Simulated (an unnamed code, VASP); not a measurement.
# One calculation of Si7SnO16 (a cell with a defect), two programs

File INCAR:

```
PREC = Accurate
ENCUT = 520
EDIFF = 1E-8
ISMEAR = -1
SIGMA = 0.01
LREAL = Auto
LASPH = True
NELM = 100
ALGO = Fast
ISIF = 2
LWAVE = False
LCHARG = False
GGA = PE
LEFG = True
NBANDS = 87
```

KPOINTS

```
regular mesh
0
Gamma
  4 2 3
```

Contents of POSCAR:

```
Si7SnO16
1.0
   -5.1085000000      3.9789500000      2.4782500000
   10.2170000000     -7.9579000000      4.9565000000
    5.1085000000      3.9789500000     -2.4782500000
Sn Si O
1 7 16
Direct
    0.8566000000      0.3009150000      0.4584300000
    0.8566000000      0.8009150000      0.4584300000
    0.1434000000      0.1990850000      0.5415700000
    0.1434000000      0.6990850000      0.5415700000
    0.8566000000      0.4490850000      0.7547700000
    0.8566000000      0.9490850000      0.7547700000
    0.1434000000      0.0509150000      0.2452300000
    0.1434000000      0.5509150000      0.2452300000
    0.8753600000      0.3820500000      0.2699200000
    0.8753600000      0.8820500000      0.2699200000
    0.4941800000      0.3027200000      0.7300800000
    0.4941800000      0.8027200000      0.7300800000
    0.8753600000      0.0527200000      0.6112600000
    0.8753600000      0.5527200000      0.6112600000
    0.4941800000      0.1320500000      0.3887400000
    0.4941800000      0.6320500000      0.3887400000
    0.9661000000      0.3957850000      0.6745300000
    0.9661000000      0.8957850000      0.6745300000
    0.1170400000      0.1457850000      0.3254700000
    0.1170400000      0.6457850000      0.3254700000
    0.0943100000      0.2971550000      0.5000000000
    0.0943100000      0.7971550000      0.5000000000
    0.0943100000      0.0471550000      0.0000000000
    0.0943100000      0.5471550000      0.0000000000
```

Input for the unnamed code:

```yaml
crystal:
  lattice:
    - [-5.1085, 3.97895, 2.47825]
    - [10.217, -7.9579, 4.9565]
    - [5.1085, 3.97895, -2.47825]
  atoms:
    - { symbol: Sn, position: [0.8566, 0.300915, 0.45843] }
    - { symbol: Si, position: [0.8566, 0.800915, 0.45843] }
    - { symbol: Si, position: [0.1434, 0.199085, 0.54157] }
    - { symbol: Si, position: [0.1434, 0.699085, 0.54157] }
    - { symbol: Si, position: [0.8566, 0.449085, 0.75477] }
    - { symbol: Si, position: [0.8566, 0.949085, 0.75477] }
    - { symbol: Si, position: [0.1434, 0.050915, 0.24523] }
    - { symbol: Si, position: [0.1434, 0.550915, 0.24523] }
    - { symbol: O, position: [0.87536, 0.38205, 0.26992] }
    - { symbol: O, position: [0.87536, 0.88205, 0.26992] }
    - { symbol: O, position: [0.49418, 0.30272, 0.73008] }
    - { symbol: O, position: [0.49418, 0.80272, 0.73008] }
    - { symbol: O, position: [0.87536, 0.05272, 0.61126] }
    - { symbol: O, position: [0.87536, 0.55272, 0.61126] }
    - { symbol: O, position: [0.49418, 0.13205, 0.38874] }
    - { symbol: O, position: [0.49418, 0.63205, 0.38874] }
    - { symbol: O, position: [0.9661, 0.395785, 0.67453] }
    - { symbol: O, position: [0.9661, 0.895785, 0.67453] }
    - { symbol: O, position: [0.11704, 0.145785, 0.32547] }
    - { symbol: O, position: [0.11704, 0.645785, 0.32547] }
    - { symbol: O, position: [0.09431, 0.297155, 0.5] }
    - { symbol: O, position: [0.09431, 0.797155, 0.5] }
    - { symbol: O, position: [0.09431, 0.047155, 0.0] }
    - { symbol: O, position: [0.09431, 0.547155, 0.0] }
kpoints:
  mp_grid: { grid: [4, 2, 3] }
scf:
  occupations: { method: fermi_dirac, width: 0.01 }
hamiltonian:
  xc: pbe
  pseudopotentials: { kind: paw }
output:
  forces: true
  stress: true
  populations: true
  efg:
    quadrupole_moments_barn: { Sn: -0.132, O: -0.02558 }
    contact_densities: true
  write_density: true
  write_potential: true
  elf: true
  volumetric_format: npy
```

Alike in both runs: task electric field gradients; functional PBE; k mesh 4 × 2 × 3; occupations fermi-dirac, width 0.01 eV; no spin polarisation.

|  | VASP | unnamed code |
| --- | --- | --- |
| version | VASP 6.6.1 | unnamed code |
| potentials or method | VASP PAW PBE potentials, release 64 (Sn_d, Si, O) | plane-wave PAW, scalar-relativistic |
| plane-wave cutoff (eV) | 520 | 420 |
| valence electrons in the cell | 138 | 138 |

|  | VASP | unnamed code | unnamed code less VASP |
| --- | --- | --- | --- |
| gap on the k mesh at the Fermi level (eV) | 5.56 | 5.57 | +0.007 |
| pressure (GPa) | 18.7 | 19.6 | +0.90 |
| largest component of the traceless stress (GPa) | 0.36 | 0.38 | +0.025 |
| rms of the force components (eV/Å) | 4.183 | 4.467 | +0.2836 |
| Vzz of the field gradient on the site that differs most (V/Å²) | 90.7 | 95.0 | +4.27 |

Atom by atom the forces differ by 0.286 eV/Å (rms over components). The functional is the same, so the differences come from potentials, cutoffs and numerics. The unnamed code warned: «gradients_without_spin_orbit».

Caveats: so large a pressure means that the cell lies far from this level's equilibrium, or that cutoff or potentials fall short (VASP); spin-orbit coupling is left out, which moves the levels of the heavy elements. Expect the measured gap to be larger: semilocal functionals such as PBE lack the derivative discontinuity.

Run times:

- unnamed code: 71 s of wall time on 1 thread of an Arm Neoverse V2, started by `dft run input.yaml --threads 1 --pin off --max-ram 3072MiB --backend cpu --events-out ev --progress --plain --runs-dir out`.

Each time is that of a single run on a shared host, so it is rough. A run may also have computed things that aren't shown. The unnamed code was a development build.
